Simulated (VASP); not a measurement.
# Cs2InAgCl6 (Fm-3m) in VASP: notebook

The runs below take Cs2InAgCl6 through single point, with PBEsol.

All numbers are computed with VASP 6.6.1; they aren't measurements. Logs are shortened: lines on timing, memory, paths and dates and some standing lists are left out, and cuts for length are marked.

**1. The cell of the first run**

Symmetry: Fm-3m, No. 225, cubic system. The conventional cell has a = 9.950 Å, b = 9.950 Å, c = 9.950 Å, α = 90.00°, β = 90.00°, γ = 90.00°. Within 4.6 Å of Cs (site symmetry -43m) lie 12 Cl at 3.52 Å and 4 In at 4.31 Å and 4 Ag at 4.31 Å. In (site symmetry m-3m) has 6 Cl at 2.46 Å within 3.2 Å. Within 3.3 Å of Ag (site symmetry m-3m) lie 6 Cl at 2.52 Å. Cl (site symmetry 4mm) has 1 In at 2.46 Å and 1 Ag at 2.52 Å within 3.2 Å.

**2. Single point, PBEsol (24.63 Å³/atom)**

INCAR reads:

```
SYSTEM = Cs2InAgCl6
PREC = Accurate
ENCUT = 520
EDIFF = 1E-6
ISMEAR = 0
SIGMA = 0.02
LREAL = .FALSE.
LASPH = .TRUE.
NELM = 60
ALGO = Normal
ISIF = 2
LWAVE = .FALSE.
LCHARG = .FALSE.
GGA = PS
NBANDS = 53
```

KPOINTS reads:

```
Automatic mesh
0
G
  6 6 6
  0 0 0
```

POSCAR reads:

```
Cs2InAgCl6
1.0
    0.0000000000      4.9750775798      4.9750775798
    4.9750775798      0.0000000000      4.9750775798
    4.9750775798      4.9750775798      0.0000000000
Cs In Ag Cl
2 1 1 6
Direct
    0.2500000000      0.2500000000      0.2500000000
    0.7500000000      0.7500000000      0.7500000000
    0.0000000000      0.0000000000      0.0000000000
    0.5000000000      0.5000000000      0.5000000000
    0.7529098575      0.2470901425      0.2470901425
    0.2470901425      0.7529098575      0.2470901425
    0.2470901425      0.7529098575      0.7529098575
    0.7529098575      0.2470901425      0.7529098575
    0.2470901425      0.2470901425      0.7529098575
    0.7529098575      0.7529098575      0.2470901425
```

Potentials or basis: VASP PAW PBE potentials, release 64 (Cs_sv, In_d, Ag, Cl).

On the command line:

```bash
$ cat potpaw_PBE.64/Cs_sv/POTCAR potpaw_PBE.64/In_d/POTCAR potpaw_PBE.64/Ag/POTCAR potpaw_PBE.64/Cl/POTCAR > POTCAR
$ mpirun -np 1 vasp_std > vasp.out
```

OUTCAR:

```text
SYSTEM = Cs2InAgCl6
   PREC = Accurate
   ENCUT = 520
   EDIFF = 1E-6
   ISMEAR = 0
   LREAL = .FALSE.
   LASPH = .TRUE.
   NELM = 60
   ISIF = 2
   GGA = PS

 ion  position               nearest neighbor table
   1  0.250  0.250  0.250-
   2  0.750  0.750  0.750-
   3  0.000  0.000  0.000-   5 2.46   6 2.46   7 2.46   8 2.46   9 2.46  10 2.46
   4  0.500  0.500  0.500-   5 2.52   6 2.52   7 2.52   8 2.52   9 2.52  10 2.52
   5  0.753  0.247  0.247-   3 2.46   4 2.52
   6  0.247  0.753  0.247-   3 2.46   4 2.52
   7  0.247  0.753  0.753-   3 2.46   4 2.52
   8  0.753  0.247  0.753-   3 2.46   4 2.52
   9  0.247  0.247  0.753-   3 2.46   4 2.52
  10  0.753  0.753  0.247-   3 2.46   4 2.52

  LATTYP: Found a face centered cubic cell.
 ALAT       =     9.9501551596

  Lattice vectors:

 A1 = (   0.0000000000,   4.9750775798,   4.9750775798)
 A2 = (   4.9750775798,   0.0000000000,   4.9750775798)
 A3 = (   4.9750775798,   4.9750775798,   0.0000000000)

Analysis of symmetry for initial positions (statically):
=====================================================================
 Subroutine PRICEL returns:
 Original cell was already a primitive cell.

 Routine SETGRP: Setting up the symmetry group for a
 face centered cubic supercell.

 Subroutine GETGRP returns: Found 48 space group operations
 (whereof 48 operations were pure point group operations)
 out of a pool of 48 trial point group operations.

The static configuration has the point symmetry O_h .

Analysis of symmetry for dynamics (positions and initial velocities):
=====================================================================
 Subroutine PRICEL returns:
 Original cell was already a primitive cell.

 Routine SETGRP: Setting up the symmetry group for a
 face centered cubic supercell.

 Subroutine GETGRP returns: Found 48 space group operations
 (whereof 48 operations were pure point group operations)
 out of a pool of 48 trial point group operations.

The dynamic configuration has the point symmetry O_h .

 Subroutine INISYM returns: Found 48 space group operations
 (whereof 48 operations are pure point group operations),
 and found     1 'primitive' translations

----------------------------------------------------------------------------------------

                                     Primitive cell

  volume of cell :     246.2802

  direct lattice vectors                    reciprocal lattice vectors
     0.000000000  4.975077580  4.975077580    -0.100500945  0.100500945  0.100500945
     4.975077580  0.000000000  4.975077580     0.100500945 -0.100500945  0.100500945
     4.975077580  4.975077580  0.000000000     0.100500945  0.100500945 -0.100500945

  length of vectors
     7.035822187  7.035822187  7.035822187     0.174072744  0.174072744  0.174072744

  position of ions in fractional coordinates (direct lattice)
     0.250000000  0.250000000  0.250000000
     0.750000000  0.750000000  0.750000000
     0.000000000  0.000000000  0.000000000
     0.500000000  0.500000000  0.500000000
     0.752909858  0.247090142  0.247090142
     0.247090142  0.752909858  0.247090142
     0.247090142  0.752909858  0.752909858
     0.752909858  0.247090142  0.752909858
     0.247090142  0.247090142  0.752909858
     0.752909858  0.752909858  0.247090142

  ion indices of the primitive-cell ions
   primitive index   ion index
                 1           1
                 2           2
                 3           3
                 4           4
                 5           5
                 6           6
                 7           7
                 8           8
                 9           9
                10          10

----------------------------------------------------------------------------------------

 KPOINTS: Automatic mesh

Automatic generation of k-mesh.
 Grid dimensions read from file:
 generate k-points for:    6    6    6

 Generating k-lattice:

  Cartesian coordinates                     Fractional coordinates (reciprocal lattice)
    -0.016750158  0.016750158  0.016750158     0.166666667  0.000000000  0.000000000
     0.016750158 -0.016750158  0.016750158     0.000000000  0.166666667  0.000000000
     0.016750158  0.016750158 -0.016750158     0.000000000  0.000000000  0.166666667

  Length of vectors
     0.029012124  0.029012124  0.029012124

  Shift w.r.t. Gamma in fractional coordinates (k-lattice)
     0.000000000  0.000000000  0.000000000

 Subroutine IBZKPT returns following result:
 ===========================================

 Found     16 irreducible k-points:

 Following reciprocal coordinates:
            Coordinates               Weight
  0.000000  0.000000  0.000000      1.000000
  0.166667  0.000000  0.000000      8.000000
  0.333333  0.000000  0.000000      8.000000
  0.500000  0.000000  0.000000      4.000000
  0.166667  0.166667  0.000000      6.000000
  0.333333  0.166667  0.000000     24.000000
[... 8 lines left out ...]
 -0.333333  0.333333  0.166667     24.000000
 -0.333333  0.500000  0.166667     12.000000
   k-points           NKPTS =     16   k-points in BZ     NKDIM =     16   number of bands    NBANDS=     53
   number of dos      NEDOS =    301   number of ions     NIONS =     10
   total plane-waves  NPLWV = 157464
   dimension x,y,z NGX =    54 NGY =   54 NGZ =   54
   dimension x,y,z NGXF=   108 NGYF=  108 NGZF=  108
   ions per type =               2   1   1   6
   NGX,Y,Z   is equivalent  to a cutoff of  12.76, 12.76, 12.76 a.u.
   NGXF,Y,Z  is equivalent  to a cutoff of  25.52, 25.52, 25.52 a.u.
 SYSTEM =  Cs2InAgCl6
   PREC   = accura    normal or accurate (medium, high low for compatibility)
   ISTART =      0    job   : 0-new  1-cont  2-samecut
   ICHARG =      2    charge: 1-file 2-atom 10-const
   ISPIN  =      1    spin polarized calculation?
   LNONCOLLINEAR =      F non collinear calculations
   LSORBIT =      F    spin-orbit coupling
   LASPH  =      T    aspherical Exc in radial PAW
   ENCUT  =  520.0 eV  38.22 Ry    6.18 a.u.  13.08 13.08 13.08*2*pi/ulx,y,z
   NELM   =     60;   NELMIN=  2; NELMDL= -5     # of ELM steps
   EDIFF  = 0.1E-05   stopping-criterion for ELM
   LREAL  =      F    real-space projection
   EDIFFG = 0.1E-04   stopping-criterion for IOM
   NSW    =      0    number of steps for IOM
[... 5 lines left out ...]
   TEBEG  =    0.0;   TEEND  =   0.0 temperature during run
   PSTRESS=    0.0 pullay stress
   NELECT =      84.0000    total number of electrons
   NUPDOWN=      -1.0000    fix difference up-down
   EMIN   =  10.00;   EMAX   =-10.00  energy-range for DOS
   EFERMI =   0.00;   METHOD = LEGACY
   ISMEAR =     0;   SIGMA  =   0.02  broadening in eV -4-tet -1-fermi 0-gaus
   EFERMI_NEDOS =   21; number of points for ismear=-14 and -15
   IALGO  =     38    algorithm
   IMIX   =      4    mixing-type and parameters
     AMIX     =   0.40;   BMIX     =  1.00
     AMIX_MAG =   1.60;   BMIX_MAG =  1.00
  volume/ion in A,a.u.               =      24.63       166.20
  Fermi-wavevector in a.u.,A,eV,Ry     =   1.143821  2.161508 17.800863  1.308327
  Thomas-Fermi vector in A             =   2.280515
   LORBIT       =      0    0 simple, 1 ext, 2 COOP (PROOUT), +10 PAW based schemes
   GGA     = PS    functional components
   LHFCALC =     F    Hartree Fock is set to
   AEXX    =    0.0000 exact exchange contribution
   IVDW    =     0    specifies the selected vdW correction
   LEPSILON=     F    determine dielectric tensor
   LRPA    =     F    only Hartree local field effects (RPA)
 non-spin polarized calculation
 Gauss-broadening in eV      SIGMA  =   0.02
  energy-cutoff  :      520.00
  volume of cell :      246.28
 maximum number of plane-waves:      6710
 NGX is ok and might be reduce to    54
   NGX = 27   NGY = 27   NGZ = 27

 number of electron      84.0000006 magnetization

 Free energy of the ion-electron system (eV)
  ---------------------------------------------------
  ext. energy  EPLUGINS =         0.00000000
  ---------------------------------------------------
  free energy    TOTEN  =       -33.53406039 eV

  energy without entropy =      -33.53406039  energy(sigma->0) =      -33.53406039

 E-fermi :   3.2018     XC(G=0):  -9.5753

 val. band max:        3.0894878276   @ k =   0.0000   0.0000   0.0000
 cond. band min:       3.8016573122   @ k =   0.0000   0.0000   0.0000
 fundamental gap:      0.7121694846
 Fermi energy:         3.2017685711

 k-point     1 :       0.0000    0.0000    0.0000
  band No.  band energies     occupation
      1     -17.0179      2.00000
      2     -16.9673      2.00000
      3     -12.3473      2.00000
      4     -12.2560      2.00000
      5     -12.2560      2.00000
      6     -11.6291      2.00000
[... 45 lines left out ...]
     52       9.0729      0.00000
     53       9.4837      0.00000

 k-point     2 :       0.1667    0.0000    0.0000
  band No.  band energies     occupation
      1     -17.0134      2.00000
      2     -16.9696      2.00000
      3     -12.3188      2.00000
      4     -12.2632      2.00000
      5     -12.2632      2.00000
      6     -11.6886      2.00000
[... 45 lines left out ...]
     52       9.2803      0.00000
     53       9.6542      0.00000

 k-point     3 :       0.3333    0.0000    0.0000
  band No.  band energies     occupation
      1     -17.0018      2.00000
      2     -16.9766      2.00000
      3     -12.2770      2.00000
      4     -12.2770      2.00000
      5     -12.2389      2.00000
      6     -11.8293      2.00000
[... 45 lines left out ...]
     52       9.8298      0.00000
     53      10.0326      0.00000
[... 617 lines left out ...]
 k-point    15 :      -0.3333    0.3333    0.1667
  band No.  band energies     occupation
      1     -16.9869      2.00000
      2     -16.9869      2.00000
      3     -12.3688      2.00000
      4     -12.2776      2.00000
      5     -12.1539      2.00000
      6     -11.7677      2.00000
[... 45 lines left out ...]
     52      10.0881      0.00000
     53      10.4175      0.00000

 k-point    16 :      -0.3333    0.5000    0.1667
  band No.  band energies     occupation
      1     -16.9905      2.00000
      2     -16.9824      2.00000
      3     -12.4033      2.00000
      4     -12.2679      2.00000
      5     -12.1459      2.00000
      6     -11.6901      2.00000
[... 45 lines left out ...]
     52      10.2140      0.00000
     53      10.5865      0.00000

------------------------ aborting loop because EDIFF is reached ----------------------------------------

  FORCE on cell =-STRESS in cart. coord.  units (eV):
  Direction    XX          YY          ZZ          XY          YZ          ZX
  --------------------------------------------------------------------------------------
  -------------------------------------------------------------------------------------
  Total        9.1157429      9.1157429      9.1157429     -0.0000000      0.0000000      0.0000000
  in kB       59.3025112     59.3025112     59.3025112     -0.0000000      0.0000000      0.0000000
  external PRESSURE =      59.3025112 kB  Pullay stress =       0.0000000 kB

 VOLUME and BASIS-vectors are now :
 -----------------------------------------------------------------------------
  energy-cutoff  :      520.00
  volume of cell :      246.28
      direct lattice vectors                 reciprocal lattice vectors
     0.000000000  4.975077580  4.975077580    -0.100500945  0.100500945  0.100500945
     4.975077580  0.000000000  4.975077580     0.100500945 -0.100500945  0.100500945
     4.975077580  4.975077580  0.000000000     0.100500945  0.100500945 -0.100500945

 POSITION                                       TOTAL-FORCE (eV/Angst)
 -----------------------------------------------------------------------------------
      2.48754      2.48754      2.48754        -0.000000     -0.000000     -0.000000
      7.46262      7.46262      7.46262        -0.000000      0.000000      0.000000
      0.00000      0.00000      0.00000        -0.000000      0.000000     -0.000000
      4.97508      4.97508      4.97508        -0.000000      0.000000      0.000000
      2.45859      4.97508      4.97508         0.004922      0.000000      0.000000
      4.97508      2.45859      4.97508        -0.000000      0.004922      0.000000
      7.49157      4.97508      4.97508        -0.004922      0.000000      0.000000
      4.97508      7.49157      4.97508        -0.000000     -0.004922      0.000000
      4.97508      4.97508      2.45859        -0.000000      0.000000      0.004922
      4.97508      4.97508      7.49157        -0.000000      0.000000     -0.004922
 -----------------------------------------------------------------------------------
    total drift:                                0.000000      0.000000      0.000000

  FREE ENERGIE OF THE ION-ELECTRON SYSTEM (eV)
  ---------------------------------------------------
  free  energy   TOTEN  =       -33.5340603915 eV

  energy  without entropy=      -33.5340603915  energy(sigma->0) =      -33.53406039
```

Wall time 9.3 min (1 thread of Intel Xeon Platinum 8259CL at 2.50GHz (Skylake/Cascade Lake), shared host); peak memory 0.52 GiB.

Results:

- Free energy: -33.5341 eV
- Pressure: 5.9 GPa
- Largest force: 0.005 eV/Å
- Band gap on the k mesh: 0.71 eV

Forces in eV/Å, atoms in the order of the input:
```
Cs   0.000  0.000  0.000
Cs   0.000  0.000  0.000
In   0.000  0.000  0.000
Ag   0.000  0.000  0.000
Cl   0.005  0.000  0.000
Cl   0.000  0.005  0.000
Cl  -0.005  0.000  0.000
Cl   0.000 -0.005  0.000
Cl   0.000  0.000  0.005
Cl   0.000  0.000 -0.005
```

Caveat: the cell stands under pressure; semilocal functionals underestimate gaps, and a narrow one can read as zero; the PAW data sets were made with another functional, which shifts forces and pressure a little; spin-orbit coupling is left out, which moves the levels of the heavy elements. A k mesh can miss the band edges.

**3. Single point, PBEsol (25.47 Å³/atom)**

This run uses another cell than the first one, of 25.47 Å³/atom.

INCAR reads:

```
SYSTEM = Cs2InAgCl6
ALGO = Normal
EDIFF = 1E-7
ENCUT = 520
GGA = PS
ISIF = 2
ISMEAR = 0
LASPH = .True.
LCHARG = .False.
LREAL = .False.
LWAVE = .False.
NBANDS = 53
NELM = 60
PREC = Accurate
SIGMA = 0.02
```

KPOINTS reads:

```
k-points
0
Gamma
  6 6 6
  0 0 0
```

POSCAR reads:

```
Cs2InAgCl6
1.0
    0.0000000000      5.0309820071      5.0309820071
    5.0309820071      0.0000000000      5.0309820071
    5.0309820071      5.0309820071      0.0000000000
Cs In Ag Cl
2 1 1 6
Direct
    0.2500000000      0.2500000000      0.2500000000
    0.7500000000      0.7500000000      0.7500000000
    0.0000000000      0.0000000000      0.0000000000
    0.5000000000      0.5000000000      0.5000000000
    0.7535933565      0.2464066435      0.2464066435
    0.2464066435      0.7535933565      0.2464066435
    0.2464066435      0.7535933565      0.7535933565
    0.7535933565      0.2464066435      0.7535933565
    0.2464066435      0.2464066435      0.7535933565
    0.7535933565      0.7535933565      0.2464066435
```

Potentials or basis: VASP PAW PBE potentials, release 64 (Cs_sv, In_d, Ag, Cl).

On the command line:

```bash
$ cat potpaw_PBE.64/Cs_sv/POTCAR potpaw_PBE.64/In_d/POTCAR potpaw_PBE.64/Ag/POTCAR potpaw_PBE.64/Cl/POTCAR > POTCAR
$ mpirun -np 1 vasp_std > vasp.out
```

Run time: 9.8 min. Hardware: 1 thread of Intel Xeon Platinum 8259CL at 2.50GHz (Skylake/Cascade Lake), shared host; peak memory 0.51 GiB.

The run converged. Its results:

```yaml
Free_energy: -33.7952 eV
Pressure: 4.0 GPa
Largest_force: 0.005 eV/Å
Band_gap_on_the_k_mesh: 0.72 eV
```

Forces on the atoms (eV/Å):
```
Cs   0.000  0.000  0.000
Cs   0.000  0.000  0.000
In   0.000  0.000  0.000
Ag   0.000  0.000  0.000
Cl   0.005  0.000  0.000
Cl   0.000  0.005  0.000
Cl  -0.005  0.000  0.000
Cl   0.000 -0.005  0.000
Cl   0.000  0.000  0.005
Cl   0.000  0.000 -0.005
```

Levels at points of the mesh, in eV from the valence-band top:
```csv
k point,band 39,band 40,band 41,band 42,band 43,band 44,band 45,band 46
"(0.00, 0.00, 0.00)",-1.45,-1.45,0.00,0.00,0.72,4.70,4.70,4.70
"(0.50, 0.00, 0.00)",-1.69,-1.69,-0.72,-0.72,2.58,3.94,6.05,6.05
"(0.50, 0.50, 0.00)",-1.48,-1.42,-1.42,-0.01,3.64,6.14,6.14,6.20
```

Caveat: the cell stands under pressure; semilocal functionals underestimate gaps, and a narrow one can read as zero; the PAW data sets were made with another functional, which shifts forces and pressure a little; spin-orbit coupling is left out, which moves the levels of the heavy elements.

(Continued in part 2 of 2.)
